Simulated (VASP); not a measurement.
# Gap of TbO2, level by level

Wanted: bands and gap of TbO2 from one functional after another. The levels: LDA, PBEsol, r2SCAN, AM05, BLYP, HSE06 and r2SCANh. Left out of this account: 1 further run (bands with TB-mBJ: it diverged and was aborted). LASPH is on for some levels and off for others; the table marks which. The start is a cell from a database of measured crystal structures.

Calculated with VASP 6.6.1; LDA, spin-polarised from a ferromagnetic start (one magnetic atom a cell); plane waves and PAW (Tb, O), in the first sound run; inputs show where later runs differ.

## (1) The starting structure

The structure is cubic, space group Fm-3m (No. 225). The conventional cell has a = 5.220 Å, b = 5.220 Å, c = 5.220 Å, α = 90.00°, β = 90.00°, γ = 90.00°. Nearest to Tb lie 8 O at 2.26 Å. O has 4 Tb at 2.26 Å nearest. Farther neighbours and most contacts between anions are not listed.

## (2) Bands with LDA

The mesh alone shows little of the dispersion and can miss band extrema, so KPOINTS_OPT adds a path through the symmetry points after the self-consistent cycle. LDA, the lowest rung, knows the local density alone.

Input file INCAR:

```
SYSTEM = TbO2
PREC = Accurate
ENCUT = 520
EDIFF = 1E-06
NELM = 150
ISMEAR = 0
SIGMA = 0.02
LREAL = .FALSE.
ALGO = Normal
GGA = CA
NBANDS = 30
ISPIN = 2
MAGMOM = 6 0 0
LMAXMIX = 6
AMIX = 0.2
BMIX = 1E-04
AMIX_MAG = 0.8
BMIX_MAG = 1E-04
LORBIT = 11
LWAVE = .FALSE.
LCHARG = .FALSE.
KPAR = 4
```

Input file POSCAR:

```
TbO2
1.0
    0.0000000000      2.6100000000      2.6100000000
    2.6100000000      0.0000000000      2.6100000000
    2.6100000000      2.6100000000      0.0000000000
Tb O
1 2
Direct
    0.0000000000      0.0000000000      0.0000000000
    0.2500000000      0.2500000000      0.2500000000
    0.7500000000      0.7500000000      0.7500000000
```

Input file KPOINTS:

```
Automatic mesh
0
Gamma
5 5 5
0 0 0
```

Input file KPOINTS_OPT:

```
Line mode
16
Line-mode
Reciprocal
  0.00000000   0.00000000   0.00000000 GAMMA
  0.50000000   0.00000000   0.50000000 X

  0.50000000   0.00000000   0.50000000 X
  0.50000000   0.25000000   0.75000000 W

  0.50000000   0.25000000   0.75000000 W
  0.37500000   0.37500000   0.75000000 K

  0.37500000   0.37500000   0.75000000 K
  0.00000000   0.00000000   0.00000000 GAMMA

  0.00000000   0.00000000   0.00000000 GAMMA
  0.50000000   0.50000000   0.50000000 L

  0.50000000   0.50000000   0.50000000 L
  0.62500000   0.25000000   0.62500000 U

  0.62500000   0.25000000   0.62500000 U
  0.50000000   0.25000000   0.75000000 W

  0.50000000   0.25000000   0.75000000 W
  0.50000000   0.50000000   0.50000000 L

  0.50000000   0.50000000   0.50000000 L
  0.37500000   0.37500000   0.75000000 K

  0.62500000   0.25000000   0.62500000 U
  0.50000000   0.00000000   0.50000000 X
```

The projector-augmented-wave data sets are Tb and O (PBE family, release 64).

The run is started by

```
$ mpirun -np 4 vasp_std
```

Output:

```text
[banner, memory and clock lines left out]
running    4 mpi-ranks, on    1 nodes
 distrk:  each k-point on    1 cores,    4 groups
 distr:  one band on    1 cores,    1 groups

 POSCAR found type information on POSCAR TbO
 POSCAR found :  2 types and       3 ions
|                                                                             |
|               ----> ADVICE to this user running VASP <----                  |
|                                                                             |
|     You enforced a specific xc type in the INCAR file but a different       |
|     [... a line on the potential file left out ...]
|     I HOPE YOU KNOW WHAT YOU ARE DOING!                                     |
|                                                                             |

 LDA part: xc-table for (Slater(with rela. corr.)+CA(PZ))
 , standard interpolation
 POSCAR, INCAR and KPOINTS ok, starting setup
 FFT: planning ... GRIDC
 FFT: planning ... GRID_SOFT
 FFT: planning ... GRID
 WAVECAR not read
 entering main loop
       N       E                     dE             d eps       ncg     rms          rms(c)
DAV:   1     0.211351612326E+03    0.21135E+03   -0.11990E+04  1770   0.535E+03
DAV:   2    -0.110555694003E+02   -0.22241E+03   -0.18275E+03  1772   0.549E+02
DAV:   3    -0.350346849711E+02   -0.23979E+02   -0.23455E+02  1636   0.125E+02
DAV:   4    -0.376380008699E+02   -0.26033E+01   -0.25870E+01  2302   0.252E+01
DAV:   5    -0.378015349169E+02   -0.16353E+00   -0.16340E+00  1816   0.772E+00    0.586E+01
DAV:   6    -0.303530742594E+02    0.74485E+01   -0.13875E+01  1558   0.121E+02    0.111E+02
DAV:   7    -0.306592837434E+02   -0.30621E+00   -0.29275E+00  1764   0.129E+01    0.127E+02
DAV:   8    -0.389956961746E+02   -0.83364E+01   -0.23823E+01  1620   0.106E+02    0.221E+02
DAV:   9    -0.401770043094E+02   -0.11813E+01   -0.88826E+01  1472   0.287E+02    0.119E+02
DAV:  10    -0.371304546652E+02    0.30465E+01   -0.41598E+00  2116   0.338E+01    0.779E+01
DAV:  11    -0.345188944939E+02    0.26116E+01   -0.39139E+01  1460   0.156E+02    0.194E+02
DAV:  12    -0.458912185208E+02   -0.11372E+02   -0.10045E+01  1976   0.613E+01    0.291E+02
DAV:  13    -0.414181604900E+02    0.44731E+01   -0.10233E+00  2108   0.216E+01    0.264E+02
DAV:  14    -0.406891581341E+02    0.72900E+00   -0.82899E-02  2242   0.372E+00    0.240E+02
DAV:  15    -0.358799981480E+02    0.48092E+01   -0.96007E-01  1682   0.206E+01    0.201E+02
DAV:  16    -0.349357951203E+02    0.94420E+00   -0.12763E-01  2330   0.546E+00    0.172E+02
DAV:  17    -0.353954409384E+02   -0.45965E+00   -0.69577E-02  1928   0.544E+00    0.169E+02
DAV:  18    -0.344340909487E+02    0.96135E+00   -0.31784E-01  1776   0.109E+01    0.139E+02
DAV:  19    -0.315983969736E+02    0.28357E+01   -0.99928E-01  1624   0.222E+01    0.993E+01
DAV:  20    -0.314675961586E+02    0.13080E+00   -0.66972E-02  2028   0.267E+00    0.828E+01
DAV:  21    -0.311889414025E+02    0.27865E+00   -0.42872E-02  1746   0.525E+00    0.775E+01
DAV:  22    -0.305051440660E+02    0.68380E+00   -0.82953E-01  1470   0.221E+01    0.712E+01
DAV:  23    -0.328415323935E+02   -0.23364E+01   -0.25271E+00  1504   0.510E+01    0.110E+02
DAV:  24    -0.313745594551E+02    0.14670E+01   -0.63578E-01  1488   0.193E+01    0.879E+01
DAV:  25    -0.309631098519E+02    0.41145E+00   -0.22059E-01  1918   0.121E+01    0.634E+01
DAV:  26    -0.309454126184E+02    0.17697E-01   -0.10773E-02  1932   0.113E+00    0.609E+01
DAV:  27    -0.306834170783E+02    0.26200E+00   -0.74657E-02  1482   0.105E+01    0.515E+01
DAV:  28    -0.305220805892E+02    0.16134E+00   -0.54684E-02  2086   0.862E+00    0.341E+01
DAV:  29    -0.306710517563E+02   -0.14897E+00   -0.27786E-02  1802   0.735E+00    0.405E+01
DAV:  30    -0.308750875667E+02   -0.20404E+00   -0.54440E-02  1648   0.951E+00    0.467E+01
[...]
DAV:  51    -0.307263543402E+02    0.37858E-02   -0.36994E-03  1690   0.288E+00    0.119E+00
DAV:  52    -0.307261763299E+02    0.17801E-03   -0.82050E-04  2216   0.547E-01    0.187E+00
DAV:  53    -0.307260705882E+02    0.10574E-03   -0.64003E-05  2288   0.265E-01    0.162E+00
DAV:  54    -0.307260825278E+02   -0.11940E-04   -0.15315E-05  2002   0.371E-02    0.156E+00
DAV:  55    -0.307261156451E+02   -0.33117E-04   -0.25325E-05  1910   0.118E-01    0.120E+00
DAV:  56    -0.307260956258E+02    0.20019E-04   -0.32582E-04  1746   0.640E-01    0.224E-01
DAV:  57    -0.307261008125E+02   -0.51866E-05   -0.90211E-05  2258   0.208E-01    0.263E-01
DAV:  58    -0.307260943596E+02    0.64529E-05   -0.87836E-06  1410   0.546E-02    0.244E-01
DAV:  59    -0.307261015718E+02   -0.72122E-05   -0.28588E-05  1658   0.133E-01    0.208E-01
DAV:  60    -0.307260973127E+02    0.42591E-05   -0.10680E-05  1786   0.129E-01    0.160E-01
DAV:  61    -0.307260990979E+02   -0.17852E-05   -0.37396E-06  1236   0.341E-02    0.854E-02
DAV:  62    -0.307260993216E+02   -0.22376E-06   -0.84938E-07   826   0.211E-02
   1 F= -.30726099E+02 E0= -.30726099E+02  d E =-.142980E-19  mag=     7.0005
 Start KPOINTS_OPT (optional k-point list driver)
k-point batch [1-10\160]
       N       E                     dE             ncg
DAV:   1    -0.259237697564E+03   -0.33386E+04     1806
DAV:   2    -0.225033580389E+04   -0.19911E+04     1662
DAV:   3    -0.248087968957E+04   -0.23054E+03     1404
DAV:   4    -0.250816017582E+04   -0.27280E+02     2220
DAV:   5    -0.251116065757E+04   -0.30005E+01     1964
DAV:   6    -0.251137908080E+04   -0.21842E+00     1976
DAV:   7    -0.251138836491E+04   -0.92841E-02     1918
DAV:   8    -0.251138876092E+04   -0.39601E-03     1938
DAV:   9    -0.251138877526E+04   -0.14334E-04     1866
DAV:  10    -0.251138877588E+04   -0.62926E-06     1148
[...]
k-point batch [151-160\160]
       N       E                     dE             ncg
DAV:   1    -0.355782126004E+03   -0.12278E+05     1792
DAV:   2    -0.220740257523E+04   -0.18516E+04     1660
DAV:   3    -0.244018837166E+04   -0.23279E+03     1484
DAV:   4    -0.246872796424E+04   -0.28540E+02     2072
DAV:   5    -0.247136077361E+04   -0.26328E+01     1870
DAV:   6    -0.247160297945E+04   -0.24221E+00     1964
DAV:   7    -0.247161352506E+04   -0.10546E-01     1794
DAV:   8    -0.247161415425E+04   -0.62919E-03     1934
DAV:   9    -0.247161417241E+04   -0.18161E-04     1776
DAV:  10    -0.247161417332E+04   -0.91254E-06      872
```

Wall time 3.5 min (4 MPI ranks of AMD EPYC 7571, shared host); peak memory 0.69 GiB.

Lines that name or quote the potential files are left out of all logs, and their timing lines are given in words.

Parts of OUTCAR (step 2):

```text
ion  position               nearest neighbor table
   1  0.000  0.000  0.000-   2 2.26   3 2.26   3 2.26   3 2.26   3 2.26   2 2.26   2 2.26   2 2.26

  LATTYP: Found a face centered cubic cell.
 ALAT       =     5.2200000000

 Subroutine GETGRP returns: Found 48 space group operations
 (whereof 48 operations were pure point group operations)

The static configuration has the point symmetry O_h .

 Found     10 irreducible k-points:

   k-points           NKPTS =     10   k-points in BZ     NKDIM =     10   number of bands    NBANDS=     30

   dimension x,y,z NGX =    28 NGY =   28 NGZ =   28
   dimension x,y,z NGXF=    56 NGYF=   56 NGZF=   56

   ENCUT  =  520.0 eV  38.22 Ry    6.18 a.u.   6.86  6.86  6.86*2*pi/ulx,y,z

   NELECT =      31.0000    total number of electrons

 k-points in reciprocal lattice and weights: Automatic mesh
   0.00000000  0.00000000  0.00000000       0.008
   0.20000000  0.00000000  0.00000000       0.064
   0.40000000  0.00000000  0.00000000       0.064
   0.20000000  0.20000000  0.00000000       0.048
   0.40000000  0.20000000  0.00000000       0.192
  -0.40000000  0.20000000  0.00000000       0.192
  -0.20000000  0.20000000  0.00000000       0.096
   0.40000000  0.40000000  0.00000000       0.048
  -0.40000000  0.40000000  0.00000000       0.096
  -0.40000000  0.40000000  0.20000000       0.192

 average (electrostatic) potential at core
       1 -41.7258       2 -70.9054       3 -70.9054

 E-fermi :   2.4862

 spin component 1
 k-point     1 :       0.0000    0.0000    0.0000
  band No.  band energies     occupation
    ...
     15      -1.8418      1.00000
     16      -1.5400      1.00000
     17       2.0938      1.00000
     18       2.0938      1.00000
     19       2.0938      1.00000
     20       7.8144      0.00000
     21       7.8144      0.00000
     22       8.7958      0.00000
     23      14.1218      0.00000
     24      14.1218      0.00000
    ...

 k-point     2 :       0.2000    0.0000    0.0000
  band No.  band energies     occupation
    ...
     15      -1.6313      1.00000
     16      -0.8617      1.00000
     17       1.3395      1.00000
     18       1.6640      1.00000
     19       1.6640      1.00000
     20       8.2827      0.00000
     21       8.2827      0.00000
     22       9.8073      0.00000
     23      13.1191      0.00000
     24      13.6481      0.00000
    ...

 k-point     3 :       0.4000    0.0000    0.0000
  band No.  band energies     occupation
    ...
     15      -1.3627      1.00000
     16       0.2847      1.00000
     17       0.4666      1.00000
     18       1.3242      1.00000
     19       1.3242      1.00000
     20       8.5780      0.00000
     21       8.5780      0.00000
     22      10.4204      0.00000
     23      12.2403      0.00000
     24      13.0965      0.00000
    ...

 k-point     4 :       0.2000    0.2000    0.0000
  band No.  band energies     occupation
    ...
     15      -1.4665      1.00000
     16      -0.5268      1.00000
     17       0.1061      1.00000
     18       2.0730      1.00000
     19       2.0730      1.00000
     20       8.2598      0.00000
     21       8.3722      0.00000
     22      10.3051      0.00000
     23      13.1526      0.00000
     24      13.1526      0.00000
    ...

 k-point     5 :       0.4000    0.2000    0.0000
  band No.  band energies     occupation
    ...
     15      -1.0013      1.00000
     16      -0.5123      1.00000
     17       0.8594      1.00000
     18       1.5503      1.00000
     19       1.6516      1.00000
     20       8.2013      0.00000
     21       8.8595      0.00000
     22      11.0204      0.00000
     23      12.0686      0.00000
     24      12.6937      0.00000
    ...

 k-point     6 :      -0.4000    0.2000    0.0000
  band No.  band energies     occupation
    ...
     15      -0.6769      1.00000
     16      -0.4341      1.00000
     17       0.8357      1.00000
     18       1.3624      1.00000
     19       1.6573      1.00000
     20       8.0691      0.00000
     21       9.0003      0.00000
     22      10.9342      0.00000
     23      11.7831      0.00000
     24      12.7701      0.00000
    ...

  Total        0.1381886      0.1381886      0.1381886     -0.0000000     -0.0000000      0.0000000
  in kB        6.2263187      6.2263187      6.2263187     -0.0000000     -0.0000000      0.0000000
  external PRESSURE =       6.2263187 kB  Pullay stress =       0.0000000 kB

  energy-cutoff  :      520.00
  volume of cell :       35.56
      direct lattice vectors                 reciprocal lattice vectors
     0.000000000  2.610000000  2.610000000    -0.191570881  0.191570881  0.191570881
     2.610000000  0.000000000  2.610000000     0.191570881 -0.191570881  0.191570881
     2.610000000  2.610000000  0.000000000     0.191570881  0.191570881 -0.191570881

 POSITION                                       TOTAL-FORCE (eV/Angst)
 -----------------------------------------------------------------------------------
      0.00000      0.00000      0.00000         0.000000     -0.000000     -0.000000
      1.30500      1.30500      1.30500        -0.000000     -0.000000     -0.000000
      3.91500      3.91500      3.91500         0.000000      0.000000      0.000000
 -----------------------------------------------------------------------------------
    total drift:                                0.000000      0.000000      0.000000

  FREE ENERGIE OF THE ION-ELECTRON SYSTEM (eV)
  ---------------------------------------------------
  free  energy   TOTEN  =       -30.7260993216 eV

  energy  without entropy=      -30.7260993216  energy(sigma->0) =      -30.72609932

 total charge
# of ion       s       p       d       f       tot
--------------------------------------------------
    1        2.044   5.694   0.629   7.802  16.169
    2        1.562   3.435   0.000   0.000   4.997
    3        1.562   3.435   0.000   0.000   4.997
--------------------------------------------------
tot          5.168  12.564   0.629   7.802  26.163

 magnetization (x)
# of ion       s       p       d       f       tot
--------------------------------------------------
    1       -0.002  -0.033   0.026   6.175   6.166
    2        0.006   0.303   0.000   0.000   0.309
    3        0.006   0.303   0.000   0.000   0.309
--------------------------------------------------
tot          0.011   0.572   0.026   6.175   6.784

[... 6 further parts left out ...]
```

The cell holds one magnetic atom, so no antiferromagnetic order fits into it. Without U or exact exchange the f electrons of Tb come out too delocalised, which can shrink the cell and pin f bands at the Fermi level. Spin-orbit coupling is off here; with elements this heavy it splits and shifts levels by tenths of an eV or more. Direct gaps are counted within one spin. The valence top and the conduction bottom belong to opposite spins. The PAW data sets were made with PBE, a small mismatch for LDA.

This step gave:

* SCF cycles: 62
* electrons: 31
* bands: 30
* irreducible k-points: 10
* symmetry operations: 48
* free energy (TOTEN): -30.73 eV
* Fermi energy: 2.486 eV
* pressure: 0.6226 GPa
* moment of the cell, from the last line of the log: 7.000 μB
* metallic: no
* least gap on mesh and path: 0.1425 eV
* least direct gap on mesh and path: 0.6498 eV
* valence top at k: 0.5, 0, 0.5
* conduction bottom at k: 0.5, 0.5, 0.5

Spin up. The electronic bands at the labelled points (eV, zero at the valence-band top; v1 is the highest filled band, c1 the lowest empty one):

| point | v4 | v3 | v2 | v1 | c1 | c2 | c3 |
| --- | --- | --- | --- | --- | --- | --- | --- |
| Γ | -4.06 | -0.42 | -0.42 | -0.42 | 5.30 | 5.30 | 6.28 |
| 0.53 of the way | -3.27 | -2.24 | -0.55 | -0.55 | 5.63 | 6.23 | 8.77 |
| X | -2.31 | -1.44 | -1.44 | 0.00 | 4.89 | 7.23 | 7.86 |
| 0.53 of the way | -2.20 | -1.61 | -1.37 | -0.09 | 5.24 | 7.03 | 8.00 |
| W | -1.93 | -1.93 | -1.30 | -0.17 | 5.61 | 6.75 | 8.40 |
| 0.53 of the way | -2.15 | -1.94 | -1.17 | -0.23 | 5.43 | 6.86 | 8.21 |
| K | -2.33 | -1.99 | -1.10 | -0.26 | 5.28 | 6.95 | 8.17 |
| 0.47 of the way | -2.26 | -2.22 | -1.75 | -0.46 | 5.66 | 6.29 | 8.09 |
| Γ | -4.06 | -0.42 | -0.42 | -0.42 | 5.30 | 5.30 | 6.28 |
| 0.47 of the way | -3.14 | -1.38 | -0.95 | -0.95 | 5.86 | 5.86 | 7.46 |
| L | -2.42 | -1.83 | -1.20 | -1.20 | 6.05 | 6.05 | 8.44 |
| 0.47 of the way | -2.91 | -1.47 | -1.25 | -0.98 | 5.65 | 6.39 | 8.41 |
| U | -2.33 | -1.99 | -1.10 | -0.26 | 5.28 | 6.95 | 8.17 |
| 0.47 of the way | -2.15 | -1.94 | -1.17 | -0.23 | 5.43 | 6.86 | 8.21 |
| W | -1.93 | -1.93 | -1.30 | -0.17 | 5.61 | 6.75 | 8.40 |
| 0.53 of the way | -2.92 | -1.53 | -1.08 | -0.98 | 5.63 | 6.42 | 8.41 |
| L | -2.42 | -1.83 | -1.20 | -1.20 | 6.05 | 6.05 | 8.44 |
| 0.53 of the way | -2.98 | -1.54 | -1.11 | -0.94 | 5.58 | 6.47 | 8.41 |
| K | -2.33 | -1.99 | -1.10 | -0.26 | 5.28 | 6.95 | 8.17 |
| jump to U | -2.33 | -1.99 | -1.10 | -0.26 | 5.28 | 6.95 | 8.17 |
| 0.53 of the way | -2.32 | -1.57 | -1.35 | -0.05 | 5.03 | 7.16 | 7.91 |
| X | -2.31 | -1.44 | -1.44 | 0.00 | 4.89 | 7.23 | 7.86 |

Of the projections kept (Tb, O), the largest for each band there; the rest of the weight can lie on other orbitals:

| point | v4 | v3 | v2 | v1 | c1 | c2 | c3 |
| --- | --- | --- | --- | --- | --- | --- | --- |
| Γ | Tb 0.99 | O 0.89 | O 0.89 | O 0.89 | Tb 1.00 | Tb 1.00 | O 0.61 |
| X | O 0.74 | O 0.88 | O 0.88 | O 0.89 | Tb 0.67 | Tb 1.00 | Tb 0.84 |
| W | O 0.82 | O 0.82 | O 0.87 | O 0.89 | Tb 0.59 | Tb 0.94 | Tb 0.85 |
| K | O 0.74 | O 0.83 | O 0.89 | O 0.88 | Tb 0.67 | Tb 0.91 | Tb 0.82 |
| Γ | Tb 0.99 | O 0.89 | O 0.89 | O 0.89 | Tb 1.00 | Tb 1.00 | O 0.61 |
| L | O 0.92 | O 0.73 | O 0.83 | O 0.83 | Tb 0.94 | Tb 0.94 | Tb 0.86 |

(Part 1 of 5 ends here.)

[Lines on the potential files, build, host, timing and source positions are cut from VASP's logs without a mark.]

[Logs are printed without paths, hosts, clocks, repeated set-up lines and the standing remarks that a program may print on its own settings, such as how far it seeks lower states.]

[Hosts, paths, dates, database ids (printed as entryN), source tags and the programs' standing remarks are cut or masked in the printed files.]

[A measured line is paired with the nearest computed mode of its activity, which favours agreement.]

[In band tables of VASP the shares of atoms and orbitals are scaled to a sum of 1 inside the atoms' spheres.]
